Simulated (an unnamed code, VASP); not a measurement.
# Cross-check of TiSe2 between VASP and the unnamed code, part 2 of 2

One calculation is typed for both programs; each brings its own data sets. How far apart do they land? The two relaxations start from unlike cells of this crystal (the structure described is the unnamed code's start), so only their ends are compared.

VASP 6.6.1 and the unnamed code.

So far: The starting structure; VASP: relaxation of cell and atoms, LDA.

## (3) the unnamed code: relaxation of cell and atoms, LDA

Level of this step: the unnamed code beside VASP: Kohn-Sham DFT, plane waves, LDA (unnamed code).

The unnamed code runs on its PAW soft_1 files.

Its own start cell and the same functional (in two slightly different forms), mesh and smearing now go to the unnamed code, which takes its cutoff from its data sets.

Input file input.yaml:

```yaml
crystal:
  lattice:
    - [3.5423144203, 0.0, 0.0]
    - [-1.7711572101, 3.0677342762, 0.0]
    - [0.0, 0.0, 6.7190592366]
  atoms:
    - { symbol: Ti, position: [0.0, 0.0, 0.0] }
    - { symbol: Se, position: [0.3333333333, 0.6666666667, 0.2301462317] }
    - { symbol: Se, position: [0.6666666667, 0.3333333333, 0.7698537683] }
kpoints:
  mp_grid: { grid: [9, 9, 4] }
hamiltonian:
  xc: lda
  pseudopotentials: { kind: paw, paw: { folder: soft_1 }, xc_functional: pbe }
scf:
  occupations: { method: methfessel_paxton, width: 0.2 }
output:
  forces: true
  stress: true
  eigenvalues: true
relax:
  adjacent_minimum: "off"
  f_tol: 0.001
  max_steps: 60
  cell: { stress_tol: 0.01 }
```

Started as:

```
> dft run input.yaml --threads 16 --pin off --max-ram 92160MiB --backend cuda --events-out ev --progress --plain --runs-dir out --max-vram 78GiB
```

Numbers of over 12 decimals in the logs are rounded to 6 here.

The program printed:

```text
Engine: dft, aarch64-unknown-linux-gnu
Pseudopotentials: kind: paw
Pseudopotential: Ti, paw, valence charge 12, recommended cutoff 420 eV (normal), soft_1/Ti.paw
Pseudopotential: Se, paw, valence charge 16, recommended cutoff 420 eV (normal), soft_1/Se.paw
Functional definition: SPW92
  exchange = slater_x
  correlation = pw_c
[...]
Crystal: 3 atoms, lattice volume = 73.015 Å³
Basis set: ecut = 420 eV, 1421 PW (Γ)
Bands: 27, of which v1, the nominal top of the filled ones, is band 22 counted from 1 (21 counted from 0)
Symmetry: 12 space group operations
Space group: P-3m1 (ITA 164), of the structure as read, at distance tolerance 4.2e-5 Å
k-points: 43 of 324
Non-local potential: Ti, projectors of the file, l = 0: 3, l = 1: 2, l = 2: 3, l = 3: 1
Non-local potential: Se, projectors of the file, l = 0: 2, l = 1: 2, l = 2: 3, l = 3: 1
PAW form: soft (Blöchl's): semilocal exchange-correlation on the pseudo side does not see the compensation charge
PAW frozen core: Ti, regenerated for the run's functional, and the local potential with it (the file was generated under x = pbe(κ = 0.804, μ = 0.219515), c = pbe(β = 0.066725))
PAW frozen core: Se, regenerated for the run's functional, and the local potential with it (the file was generated under x = pbe(κ = 0.804, μ = 0.219515), c = pbe(β = 0.066725))
PAW one-centre angular grid: Ti, 590 points (default); XC on 64 Gauss nodes
PAW one-centre angular grid: Se, 590 points (default); XC on 64 Gauss nodes
Initial density: superposition of atomic densities (chi_scale 0.1, normalization cell, long waves kept (reshape's long-wave potential 0.15 eV rms))
Initial wavefunctions: pseudopotential atomic-orbital guess
[...]
Functional: x = slater, c = lda
SCF iter   1: F=—  HF=-13225.250472 eV  |F-HF|=—  |Δ(HF+E_count)|=         —  Δρ=2.01e-1  dr2=7.54e1  ethr=3.10e-3  ⟨swp⟩=5.0  Hψ=4255  notcnv=0
preconditioner: auto → LDOS  [metal: Δε(μ)=0.011 eV  Ē_g=6.095 eV  σ=0.200 eV  W_gap=0.05  n_scr=22 (ndim 8)  ℏωp=17.4 eV  f_vac=0.111  D(μ)=4.53/eV (n_scr^D=36)  β→1.0]
SCF iter   2: F=—  HF=-13220.460085 eV  |F-HF|=—  |Δ(HF+E_count)|=    4.79e0  S|Δr|=    0.00e0  Δρ=5.08e-2  dr2=1.76e0  ethr=3.10e-3  ⟨swp⟩=4.7  Hψ=3012  notcnv=0
[...]
SCF iter  11: F=-13220.132889 eV  HF=-13220.132889 eV  |F-HF|=2.30e-9  |Δ(HF+E_count)|=   3.53e-8  S|Δr|=    0.00e0  Δρ=1.25e-6  dr2=2.54e-9  ethr=2.27e-10  ⟨swp⟩=5.0  Hψ=5230  notcnv=0
SCF 1 converged in 11 iterations: F = -13220.132889 eV  dr2 = 2.54e-9
  greatest PAW one-centre occupation: 1.000 electrons in one spin orbital (limit 2), on the Se atom at site 1 (counted from 0), in its partial waves of l = 2
relax step   1: F+E_penalty+E_count = -13220.13288891 eV  Δ(F+E_penalty+E_count) = +0.000e0 eV  max|allowed force component| = 4.571e-1 eV/Å  Δτ_max = 0.0000 Å  P = -5.262 GPa  Ω = 73.015 Å³  (11 SCF iters, dr2 threshold 1.00e-7 eV, accepted)
[... from here on, the SCF cycles and remarks between the steps are left out ...]
relax step   2: F+E_penalty+E_count = -13220.24388227 eV  Δ(F+E_penalty+E_count) = -1.110e-1 eV  max|allowed force component| = 2.535e-1 eV/Å  Δτ_max = 0.0838 Å  P = +1.718 GPa  Ω = 63.243 Å³  energy of the carried Pulay correction = +1.418e-3 eV  (7 SCF iters, dr2 threshold 3.00e-7 eV, accepted)
relax step   3: F+E_penalty+E_count = -13220.29111242 eV  Δ(F+E_penalty+E_count) = -4.723e-2 eV  max|allowed force component| = 9.804e-2 eV/Å  Δτ_max = 0.0683 Å  P = +0.510 GPa  Ω = 61.580 Å³  energy of the carried Pulay correction = +1.680e-3 eV  (6 SCF iters, dr2 threshold 3.00e-7 eV, accepted)
relax step   4: F+E_penalty+E_count = -13220.32955559 eV  Δ(F+E_penalty+E_count) = -3.844e-2 eV  max|allowed force component| = 1.073e-1 eV/Å  Δτ_max = 0.0627 Å  P = +0.429 GPa  Ω = 59.656 Å³  energy of the carried Pulay correction = +1.991e-3 eV  (7 SCF iters, dr2 threshold 3.00e-7 eV, accepted)
relax step   5: F+E_penalty+E_count = -13220.32366279 eV  Δ(F+E_penalty+E_count) = +5.893e-3 eV  max|allowed force component| = 6.832e-2 eV/Å  Δτ_max = 0.0610 Å  P = +0.990 GPa  Ω = 57.741 Å³  energy of the carried Pulay correction = +2.310e-3 eV  (7 SCF iters, dr2 threshold 3.00e-7 eV, rejected (line search))
relax step   6: F+E_penalty+E_count = -13220.33180388 eV  Δ(F+E_penalty+E_count) = -2.248e-3 eV  max|allowed force component| = 2.381e-2 eV/Å  Δτ_max = 0.0160 Å  P = -0.113 GPa  Ω = 59.551 Å³  energy of the carried Pulay correction = +2.009e-3 eV  (10 SCF iters, accepted)
relax step   7: F+E_penalty+E_count = -13220.33206639 eV  Δ(F+E_penalty+E_count) = -2.625e-4 eV  max|allowed force component| = 1.008e-2 eV/Å  Δτ_max = 0.0063 Å  P = -0.040 GPa  Ω = 59.317 Å³  energy of the carried Pulay correction = +2.047e-3 eV  (5 SCF iters, dr2 threshold 9.83e-8 eV, accepted)
relax step   8: F+E_penalty+E_count = -13220.33207812 eV  Δ(F+E_penalty+E_count) = -1.173e-5 eV  max|allowed force component| = 4.025e-4 eV/Å  Δτ_max = 0.0007 Å  P = +0.003 GPa  Ω = 59.313 Å³  energy of the carried Pulay correction = +2.048e-3 eV  (4 SCF iters, dr2 threshold 1.95e-8 eV, accepted)
relax step   9: F+E_penalty+E_count = -13220.33020069 eV  Δ(F+E_penalty+E_count) = +1.877e-3 eV  max|allowed force component| = 1.025e-3 eV/Å  Δτ_max = 0.0000 Å  P = +0.002 GPa  Ω = 59.313 Å³  stress off target by 5.70e-3 GPa  SCF on the basis re-selected at this cell (its energy is not comparable with the rows above)  (7 SCF iters)
relax step  10: F+E_penalty+E_count = -13220.33020059 eV  Δ(F+E_penalty+E_count) = +9.791e-8 eV  max|allowed force component| = 1.501e-3 eV/Å  Δτ_max = 0.0002 Å  P = -0.010 GPa  Ω = 59.313 Å³  (6 SCF iters, dr2 threshold 6.57e-11 eV, rejected (line search))
relax step  11: F+E_penalty+E_count = -13220.33020077 eV  Δ(F+E_penalty+E_count) = -8.239e-8 eV  max|allowed force component| = 2.036e-4 eV/Å  Δτ_max = 0.0001 Å  P = -0.004 GPa  Ω = 59.313 Å³  (6 SCF iters, accepted)
relax step  12: F+E_penalty+E_count = -13220.33020264 eV  Δ(F+E_penalty+E_count) = -1.867e-6 eV  max|allowed force component| = 9.459e-6 eV/Å  Δτ_max = 0.0002 Å  P = +0.000 GPa  Ω = 59.305 Å³  energy of the carried Pulay correction = +1.426e-6 eV  (5 SCF iters, dr2 threshold 4.74e-10 eV, accepted)
relax step  13: F+E_penalty+E_count = -13220.33020174 eV  Δ(F+E_penalty+E_count) = +9.021e-7 eV  max|allowed force component| = 2.979e-6 eV/Å  Δτ_max = 0.0000 Å  P = +0.000 GPa  Ω = 59.305 Å³  stress off target by 1.07e-3 GPa  SCF on the basis re-selected at this cell (its energy is not comparable with the rows above)  (6 SCF iters)
basis re-selected at this cell: Δ(F+E_penalty+E_count) = +9.021e-7 eV, ΔP = -0.000 GPa vs the last step (what re-selecting the basis moved, of the pressure what is left beyond the Pulay correction that the steps carried, after the strain that the cell walked since its last selection, with what the two solves' SCF thresholds leave and, on support functions, any second-order correction that the steps lacked; it is no m [...]
SCF converged after 6 iterations
Stability not checked: this state was not tested for a lower state beside it, because cold or Methfessel-Paxton smearing, or corrected tetrahedra, fill the levels in a way that the test cannot read (fill_not_monotonic; see scf.lower_state_search)
Free energy (F): -13220.330202 eV
Harris-Foulkes:  -13220.330202 eV  (|F-HF|=0.00e0)
Internal energy: -13220.330222 eV  (E = F + TS)
E sigma→0 (E₀):  -13220.330207 eV
Entropy (-TS):   0.000020 eV (0.007 meV/atom)
Fermi energy:    10.381572 eV
--- Per-component energies (eV) ---
  E_band       = -892.549194
  E_kinetic    = 504.908811
  E_local      = -5947.341911  (includes V_loc(G=0)·N_el)
  E_nonlocal   = -636.363038
  E_hartree    = 3038.586819
  E_xc         = -286.473617
  E_vxc        = -328.515331  (∫ρ·V_xc dr)
  E_paw        = -5084.889076  (= ΣΔE_a)
  E_vpaw       = -562.410591  (= ΣTr[D̂ρ^β])
  E_aug_tail   = -0.000774  (compensation charges beyond the density's cutoff)
  E_ewald      = -4813.518105
  E_core_change = 4.760670  (= ΣΔE_core)
  E_smearing   = 0.000020  (= −TS)
  E_closure    = -0.000000  (closes the sum)
  Σ components = -13220.330202   (vs F -13220.330202, Δ=0.00e0)
--- Forces (eV/Å), atoms counted from 1 ---
  atom   1  Ti    -0.00000000    -0.00000000     0.00000000
  atom   2  Se    -0.00000000     0.00000000    -0.00000298
  atom   3  Se     0.00000000    -0.00000000     0.00000298
  max |Σ_I F_I| component: 8.41e-30 eV/Å
--- Stress (GPa, compression-positive) ---
        0.000026      -0.000000       0.000000
       -0.000000       0.000026       0.000000
        0.000000       0.000000       0.001074
  P = ⅓ Tr σ = 0.0004 GPa (0.004 kbar)
--- Band table (eV; the first three rows and the last of 43) ---
  k-point 0: bands = [... 18 lower, 8.1252, 10.9035, 10.9402, 10.9402, 10.9766, 11.1286, 11.1286, 13.8933, ... 1 higher]
  k-point 1: bands = [... 18 lower, 8.1673, 9.1928, 10.9133, 10.9133, 10.9619, 10.9619, 11.6485, 14.1505, ... 1 higher]
  k-point 2: bands = [... 18 lower, 8.2122, 8.2122, 10.7801, 10.7801, 10.9166, 10.9166, 11.7760, 14.4010, ... 1 higher]
  k-point 42: bands = [... 18 lower, 6.5180, 6.8932, 8.3043, 8.3043, 11.7011, 11.7104, 11.7104, 14.2577, ... 1 higher]
--- Relaxed structure (11 steps of the walk, 9 accepted, 2 SCFs on fresh bases) ---
  F+E_penalty+E_count = -13220.33020174 eV   max|allowed force component| = 2.979e-6 eV/Å   (the final SCF, on the basis selected at the relaxed cell)
  cell:  # Å, volume = 59.3051 Å³
    - [3.442220, -2.8051731810038668e-11, -2.203713162824838e-17]
    - [-1.721110, 2.981050, 1.1018565814124203e-17]
    - [-4.180001412797526e-17, 0, 5.779414]
  atoms:
    - { symbol: Ti, position: [0, 0, 0] }
    - { symbol: Se, position: [0.333333, 0.666667, 0.265381] }
    - { symbol: Se, position: [0.666667, 0.333333, 0.734619] }
```

Elapsed: 6.5 s, on 1 × NVIDIA GB200 (shared by up to 2 runs) with 16 threads of Arm Neoverse V2, shared host; peak memory 1.1 GiB.

Reading the cycles: dr2 is the Hartree energy of the density residual (eV), the measure of convergence; HF is the Harris–Foulkes estimate of the energy, which meets the free energy F at convergence.

## (4) Differences

Known differences besides the potentials themselves: the data sets hold 44 valence electrons in the unnamed code (on its PAW soft_1 files) and 24 in VASP; the cutoff is 420 eV in the unnamed code and 500 eV in VASP; VASP's log shows a relativistic correction to its local exchange, the unnamed code's none; the unnamed code adds a Pulay correction to the stress that steers its cell, VASP none. Total energies have different zeros and are not compared.

Both answers:

```csv
quantity,unnamed code,VASP,difference
volume (Å³),59.31,59.42,-0.19 %
"edge a after relaxation, in the typed setting (Å)",3.442,3.444,-0.06 %
"edge c after relaxation, in the typed setting (Å)",5.779,5.783,-0.07 %
```

## (5) Results

- difference in volume (relaxation of cell and atoms, LDA): -0.19 %

What this shows: The difference in volume is -0.19 % (relaxation of cell and atoms, LDA), within the 1.2 % picked in this series as the mark of a large difference, as far as the stopping tolerances let one tell. The data sets hold unlike numbers of valence electrons (44 in the unnamed code and 24 in VASP), so part of the differences may come from the potentials. 1 further pair of this series is not shown here. Such differences can come from data sets, numerical settings and the points named under the comparisons, not from the functional's error against experiment.

[Lines on the potential files, build, host, timing and source positions are cut from VASP's logs without a mark.]

[Logs are printed without paths, hosts, clocks, repeated set-up lines and the standing remarks that a program may print on its own settings, such as how far it seeks lower states.]

[Hosts, paths, dates, database ids (printed as entryN), source tags and the programs' standing remarks are cut or masked in the printed files.]

[VASP runs that did not converge can be left out without a line of their own.]
